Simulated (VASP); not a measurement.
# GaN: single point with LDA

GaN:

```
Ga N
1.0
     0.00000    2.14938    2.14938
     2.14938    0.00000    2.14938
     2.14938    2.14938    0.00000
Ga N
1 1
Direct
  0.00000 0.00000 0.00000
  0.50000 0.50000 0.50000
```

```yaml
Program: VASP 6.6.1
Task: single point
Functional: LDA
Potentials_or_basis: VASP PAW LDA potentials, release 64 (Ga_d, N)
Cutoff: 600 eV
k_mesh: 8 × 8 × 8
Occupations: fermi-dirac, width 0.05 eV
Spin: no spin polarisation
Dipole_correction: no
Further_INCAR_settings: ALGO = Normal; EDIFF = 1e-06; NBANDS = 16
```

```yaml
Pressure: -15.9 GPa
Band_gap_on_the_k_mesh: 0.13 eV, indirect (least direct gap 2.21 eV)
```

Levels at points of the mesh, in eV from the valence-band top:
| k point | band 7 | band 8 | band 9 | band 10 | band 11 | band 12 |
| --- | --- | --- | --- | --- | --- | --- |
| (0.00, 0.00, 0.00) | -0.46 | -0.46 | -0.46 | 1.76 | 14.39 | 14.39 |
| (0.50, 0.00, 0.00) | -8.05 | -0.15 | -0.15 | 4.47 | 8.61 | 8.63 |
| (0.50, 0.50, 0.00) | -6.77 | -2.87 | -2.87 | 0.13 | 7.73 | 11.29 |

It took 16 s on 1 thread of Intel Xeon 8259CL, with other jobs on the host, peak memory 0.13 GiB.

A k mesh can miss the band edges.
